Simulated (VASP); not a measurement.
# SrCuTeF (P4/nmm) in VASP: single point with PBEsol

Aim: the single point of SrCuTeF with PBEsol.

Everything below comes from runs of VASP 6.6.1. Logs are shortened: lines on timing, memory, paths and dates and some standing lists are left out, and cuts for length are marked.

## (1) The cell of the first run

The structure is tetragonal, space group P4/nmm (No. 129). The conventional cell has a = 4.276 Å, b = 4.276 Å, c = 9.222 Å, α = 90.00°, β = 90.00°, γ = 90.00°. Within 3.3 Å of Sr (site symmetry 4mm) lie 4 F at 2.53 Å. Within 3.5 Å of Cu (site symmetry -4m2) lie 4 Te at 2.67 Å and 4 Cu at 3.02 Å. Te (site symmetry 4mm) has 4 Cu at 2.67 Å and 4 Sr at 3.44 Å within 3.5 Å. Within 3.3 Å of F (site symmetry -4m2) lie 4 Sr at 2.53 Å and 4 F at 3.02 Å.

## (2) Single point, PBEsol

Input file INCAR:

```
PREC = Accurate
ENCUT = 520
EDIFF = 1E-6
ISMEAR = 0
SIGMA = 0.01
LREAL = False
LASPH = True
NELM = 80
ALGO = Normal
ISIF = 2
LWAVE = False
LCHARG = False
GGA = PS
NBANDS = 44
```

Input file KPOINTS:

```
regular mesh
0
Gamma
  4 4 2
```

Input file POSCAR:

```
SrCuTeF
1.0
    4.2763660000      0.0000000000      0.0000000000
    0.0000000000      4.2763660000      0.0000000000
    0.0000000000      0.0000000000      9.2215530000
Sr Cu Te F
2 2 2 2
Direct
    0.0000000000      0.5000000000      0.8525340000
    0.5000000000      0.0000000000      0.1474660000
    0.5000000000      0.5000000000      0.5000000000
    0.0000000000      0.0000000000      0.5000000000
    0.0000000000      0.5000000000      0.3262570000
    0.5000000000      0.0000000000      0.6737430000
    0.5000000000      0.5000000000      0.0000000000
    0.0000000000      0.0000000000      0.0000000000
```

Potentials or basis: VASP PAW PBE potentials, release 64 (Sr_sv, Cu, Te, F).

The run is started by

```
> cat potpaw_PBE.64/Sr_sv/POTCAR potpaw_PBE.64/Cu/POTCAR potpaw_PBE.64/Te/POTCAR potpaw_PBE.64/F/POTCAR > POTCAR
> mpirun -np 1 vasp_std > vasp.out
```

OUTCAR:

```text
PREC = Accurate
   ENCUT = 520
   EDIFF = 1E-6
   ISMEAR = 0
   LREAL = False
   LASPH = True
   NELM = 80
   ISIF = 2
   GGA = PS

 ion  position               nearest neighbor table
   1  0.000  0.500  0.853-   7 2.53   8 2.53   8 2.53   7 2.53   6 3.44   6 3.44   6 3.44   6 3.44
                             3 3.89   4 3.89   4 3.89   3 3.89   2 4.07   2 4.07   2 4.07   2 4.07
   2  0.500  0.000  0.147-   7 2.53   8 2.53   7 2.53   8 2.53   5 3.44   5 3.44   5 3.44   5 3.44
                             4 3.89   3 3.89   4 3.89   3 3.89   1 4.07   1 4.07   1 4.07   1 4.07
   3  0.500  0.500  0.500-   5 2.67   6 2.67   6 2.67   5 2.67   2 3.89   1 3.89   1 3.89   2 3.89

   4  0.000  0.000  0.500-   5 2.67   6 2.67   5 2.67   6 2.67   1 3.89   1 3.89   2 3.89   2 3.89

   5  0.000  0.500  0.326-   3 2.67   4 2.67   4 2.67   3 2.67   2 3.44   2 3.44   2 3.44   2 3.44
                             1 4.37
   6  0.500  0.000  0.674-   3 2.67   4 2.67   3 2.67   4 2.67   1 3.44   1 3.44   1 3.44   1 3.44
                             2 4.37
   7  0.500  0.500  0.000-   1 2.53   2 2.53   2 2.53   1 2.53
   8  0.000  0.000  0.000-   1 2.53   2 2.53   1 2.53   2 2.53

  LATTYP: Found a simple tetragonal cell.
 ALAT       =     4.2763660000
 C/A-ratio  =     2.1563993821

  Lattice vectors:

 A1 = (   4.2763660000,   0.0000000000,   0.0000000000)
 A2 = (   0.0000000000,   4.2763660000,   0.0000000000)
 A3 = (   0.0000000000,   0.0000000000,   9.2215530000)

Analysis of symmetry for initial positions (statically):
=====================================================================
 Subroutine PRICEL returns:
 Original cell was already a primitive cell.

 Routine SETGRP: Setting up the symmetry group for a
 simple tetragonal supercell.

 Subroutine GETGRP returns: Found 16 space group operations
 (whereof  8 operations were pure point group operations)
 out of a pool of 16 trial point group operations.

The static configuration has the point symmetry D_2d.
 The point group associated with its full space group is D_4h.

Analysis of symmetry for dynamics (positions and initial velocities):
=====================================================================
 Subroutine PRICEL returns:
 Original cell was already a primitive cell.

 Routine SETGRP: Setting up the symmetry group for a
 simple tetragonal supercell.

 Subroutine GETGRP returns: Found 16 space group operations
 (whereof  8 operations were pure point group operations)
 out of a pool of 16 trial point group operations.

The dynamic configuration has the point symmetry D_2d.
 The point group associated with its full space group is D_4h.

 Subroutine INISYM returns: Found 16 space group operations
 (whereof  8 operations are pure point group operations),
 and found     1 'primitive' translations

----------------------------------------------------------------------------------------

                                     Primitive cell

  volume of cell :     168.6374

  direct lattice vectors                    reciprocal lattice vectors
     4.276366000  0.000000000  0.000000000     0.233843408  0.000000000  0.000000000
     0.000000000  4.276366000  0.000000000     0.000000000  0.233843408  0.000000000
     0.000000000  0.000000000  9.221553000     0.000000000  0.000000000  0.108441604

  length of vectors
     4.276366000  4.276366000  9.221553000     0.233843408  0.233843408  0.108441604

  position of ions in fractional coordinates (direct lattice)
     0.000000000  0.500000000  0.852534000
     0.500000000  0.000000000  0.147466000
     0.500000000  0.500000000  0.500000000
     0.000000000  0.000000000  0.500000000
     0.000000000  0.500000000  0.326257000
     0.500000000  0.000000000  0.673743000
     0.500000000  0.500000000  0.000000000
     0.000000000  0.000000000  0.000000000

  ion indices of the primitive-cell ions
   primitive index   ion index
                 1           1
                 2           2
                 3           3
                 4           4
                 5           5
                 6           6
                 7           7
                 8           8

----------------------------------------------------------------------------------------

 KPOINTS: regular mesh

Automatic generation of k-mesh.
 Grid dimensions read from file:
 generate k-points for:    4    4    2

 Generating k-lattice:

  Cartesian coordinates                     Fractional coordinates (reciprocal lattice)
     0.058460852  0.000000000  0.000000000     0.250000000  0.000000000  0.000000000
     0.000000000  0.058460852  0.000000000     0.000000000  0.250000000  0.000000000
     0.000000000  0.000000000  0.054220802     0.000000000  0.000000000  0.500000000

  Length of vectors
     0.058460852  0.058460852  0.054220802

  Shift w.r.t. Gamma in fractional coordinates (k-lattice)
     0.000000000  0.000000000  0.000000000

 Subroutine IBZKPT returns following result:
 ===========================================

 Found     12 irreducible k-points:

 Following reciprocal coordinates:
            Coordinates               Weight
  0.000000  0.000000  0.000000      1.000000
  0.250000  0.000000  0.000000      4.000000
  0.500000  0.000000  0.000000      2.000000
  0.250000  0.250000  0.000000      4.000000
  0.500000  0.250000  0.000000      4.000000
  0.500000  0.500000  0.000000      1.000000
  0.000000  0.000000  0.500000      1.000000
  0.250000  0.000000  0.500000      4.000000
  0.500000  0.000000  0.500000      2.000000
  0.250000  0.250000  0.500000      4.000000
  0.500000  0.250000  0.500000      4.000000
  0.500000  0.500000  0.500000      1.000000
   k-points           NKPTS =     12   k-points in BZ     NKDIM =     12   number of bands    NBANDS=     44
   number of dos      NEDOS =    301   number of ions     NIONS =      8
   total plane-waves  NPLWV =  71680
   dimension x,y,z NGX =    32 NGY =   32 NGZ =   70
   dimension x,y,z NGXF=    64 NGYF=   64 NGZF=  140
   ions per type =               2   2   2   2
   NGX,Y,Z   is equivalent  to a cutoff of  12.44, 12.44, 12.62 a.u.
   NGXF,Y,Z  is equivalent  to a cutoff of  24.88, 24.88, 25.24 a.u.
 SYSTEM =  unknown system
   PREC   = accura    normal or accurate (medium, high low for compatibility)
   ISTART =      0    job   : 0-new  1-cont  2-samecut
   ICHARG =      2    charge: 1-file 2-atom 10-const
   ISPIN  =      1    spin polarized calculation?
   LNONCOLLINEAR =      F non collinear calculations
   LSORBIT =      F    spin-orbit coupling
   LASPH  =      T    aspherical Exc in radial PAW
   ENCUT  =  520.0 eV  38.22 Ry    6.18 a.u.   7.95  7.95 17.15*2*pi/ulx,y,z
   NELM   =     80;   NELMIN=  2; NELMDL= -5     # of ELM steps
   EDIFF  = 0.1E-05   stopping-criterion for ELM
   LREAL  =      F    real-space projection
   EDIFFG = 0.1E-04   stopping-criterion for IOM
   NSW    =      0    number of steps for IOM
   IBRION =     -1    ionic relax: 0-MD 1-quasi-New 2-CG
   NFREE  =      0    steps in history (QN), initial steepest desc. (CG)
   ISIF   =      2    stress and relaxation
   ISYM   =      2    0-nonsym 1-usesym 2-fastsym
   POTIM  = 0.5000    time-step for ionic-motion
   TEBEG  =    0.0;   TEEND  =   0.0 temperature during run
   PSTRESS=    0.0 pullay stress
   NELECT =      68.0000    total number of electrons
   NUPDOWN=      -1.0000    fix difference up-down
   EMIN   =  10.00;   EMAX   =-10.00  energy-range for DOS
   EFERMI =   0.00;   METHOD = LEGACY
   ISMEAR =     0;   SIGMA  =   0.01  broadening in eV -4-tet -1-fermi 0-gaus
   EFERMI_NEDOS =   21; number of points for ismear=-14 and -15
   IALGO  =     38    algorithm
   IMIX   =      4    mixing-type and parameters
     AMIX     =   0.40;   BMIX     =  1.00
     AMIX_MAG =   1.60;   BMIX_MAG =  1.00
  volume/ion in A,a.u.               =      21.08       142.25
  Fermi-wavevector in a.u.,A,eV,Ry     =   1.209465  2.285557 19.902669  1.462805
  Thomas-Fermi vector in A             =   2.345041
   LORBIT       =      0    0 simple, 1 ext, 2 COOP (PROOUT), +10 PAW based schemes
   GGA     = PS    functional components
   LHFCALC =     F    Hartree Fock is set to
   AEXX    =    0.0000 exact exchange contribution
   IVDW    =     0    specifies the selected vdW correction
   LEPSILON=     F    determine dielectric tensor
   LRPA    =     F    only Hartree local field effects (RPA)
 non-spin polarized calculation
 Gauss-broadening in eV      SIGMA  =   0.01
  energy-cutoff  :      520.00
  volume of cell :      168.64
 maximum number of plane-waves:      4560
 NGX is ok and might be reduce to    32
   NGX = 15   NGY = 15   NGZ = 35

 number of electron      68.0000023 magnetization

 Free energy of the ion-electron system (eV)
  ---------------------------------------------------
  ext. energy  EPLUGINS =         0.00000000
  ---------------------------------------------------
  free energy    TOTEN  =       -38.49756359 eV

  energy without entropy =      -38.49756359  energy(sigma->0) =      -38.49756359

 E-fermi :   5.0669     XC(G=0):  -9.9522

 val. band max:        5.0137361429   @ k =   0.0000   0.0000   0.0000
 cond. band min:       6.4756306112   @ k =   0.0000   0.0000   0.0000
 fundamental gap:      1.4618944683
 Fermi energy:         5.0669479644

 k-point     1 :       0.0000    0.0000    0.0000
  band No.  band energies     occupation
      1     -30.4403      2.00000
      2     -30.4036      2.00000
      3     -19.2599      2.00000
      4     -18.9748      2.00000
      5     -12.5069      2.00000
      6     -12.5069      2.00000
[... 36 lines left out ...]
     43       9.8099      0.00000
     44       9.9856      0.00000

 k-point     2 :       0.2500    0.0000    0.0000
  band No.  band energies     occupation
      1     -30.4302      2.00000
      2     -30.4043      2.00000
      3     -19.2446      2.00000
      4     -19.0448      2.00000
      5     -12.5150      2.00000
      6     -12.4825      2.00000
[... 462 lines left out ...]
 k-point    12 :       0.5000    0.5000    0.5000
  band No.  band energies     occupation
      1     -30.4032      2.00000
      2     -30.4032      2.00000
      3     -19.2197      2.00000
      4     -19.2197      2.00000
      5     -12.5148      2.00000
      6     -12.5148      2.00000
[... 36 lines left out ...]
     43      10.9658      0.00000
     44      10.9676      0.00000

------------------------ aborting loop because EDIFF is reached ----------------------------------------

  FORCE on cell =-STRESS in cart. coord.  units (eV):
  Direction    XX          YY          ZZ          XY          YZ          ZX
  --------------------------------------------------------------------------------------
  -------------------------------------------------------------------------------------
  Total       -3.1751274     -3.1751274     -2.8881804      0.0000000      0.0000000      0.0000000
  in kB      -30.1660141    -30.1660141    -27.4398099      0.0000000      0.0000000      0.0000000
  external PRESSURE =     -29.2572794 kB  Pullay stress =       0.0000000 kB

 VOLUME and BASIS-vectors are now :
 -----------------------------------------------------------------------------
  energy-cutoff  :      520.00
  volume of cell :      168.64
      direct lattice vectors                 reciprocal lattice vectors
     4.276366000  0.000000000  0.000000000     0.233843408  0.000000000  0.000000000
     0.000000000  4.276366000  0.000000000     0.000000000  0.233843408  0.000000000
     0.000000000  0.000000000  9.221553000     0.000000000  0.000000000  0.108441604

 POSITION                                       TOTAL-FORCE (eV/Angst)
 -----------------------------------------------------------------------------------
      0.00000      2.13818      7.86169        -0.000000     -0.000000      0.092245
      2.13818      0.00000      1.35987         0.000000     -0.000000     -0.092245
      2.13818      2.13818      4.61078         0.000000      0.000000      0.000000
      0.00000      0.00000      4.61078        -0.000000     -0.000000      0.000000
      0.00000      2.13818      3.00860        -0.000000      0.000000      0.139645
      2.13818      0.00000      6.21296        -0.000000     -0.000000     -0.139645
      2.13818      2.13818      0.00000        -0.000000     -0.000000      0.000000
      0.00000      0.00000      0.00000        -0.000000      0.000000      0.000000
 -----------------------------------------------------------------------------------
    total drift:                                0.000000      0.000000      0.000000

  FREE ENERGIE OF THE ION-ELECTRON SYSTEM (eV)
  ---------------------------------------------------
  free  energy   TOTEN  =       -38.4975635943 eV

  energy  without entropy=      -38.4975635943  energy(sigma->0) =      -38.49756359
```

Wall time 69 s (1 thread of Intel Xeon 6975P-C (Granite Rapids), shared host); peak memory 0.3 GiB.

Results:

```
Free energy            : -38.4976 eV
Pressure               : -2.9 GPa
Largest force          : 0.140 eV/Å
Band gap on the k mesh : 1.46 eV, direct
```

Forces on the atoms (eV/Å):
```
Sr   0.000  0.000  0.092
Sr   0.000  0.000 -0.092
Cu   0.000  0.000  0.000
Cu   0.000  0.000  0.000
Te   0.000  0.000  0.140
Te   0.000  0.000 -0.140
F    0.000  0.000  0.000
F    0.000  0.000  0.000
```

Levels at points of the mesh, in eV from the valence-band top:
```csv
k point,band 30,band 31,band 32,band 33,band 34,band 35,band 36,band 37,band 38,band 39
"(0.00, 0.00, 0.00)",-1.67,-1.66,-0.81,0.00,0.00,1.46,1.46,1.98,2.63,4.05
"(0.50, 0.00, 0.00)",-2.27,-1.11,-1.11,-0.57,-0.57,2.21,2.21,2.88,2.88,3.83
"(0.50, 0.50, 0.00)",-2.11,-2.09,-2.09,-1.50,-1.50,2.20,2.20,2.62,2.62,4.93
"(0.00, 0.00, 0.50)",-1.66,-1.66,-1.08,-0.01,-0.01,1.70,2.02,2.04,2.32,3.62
"(0.50, 0.00, 0.50)",-2.27,-1.02,-1.02,-0.56,-0.56,2.16,2.16,2.90,2.90,3.88
"(0.50, 0.50, 0.50)",-2.11,-2.09,-2.09,-1.50,-1.50,2.47,2.47,2.62,2.62,4.32
```

Caveat: the PAW data sets were made with another functional, which shifts forces and pressure a little; spin-orbit coupling is left out, which moves the levels of the heavy elements.
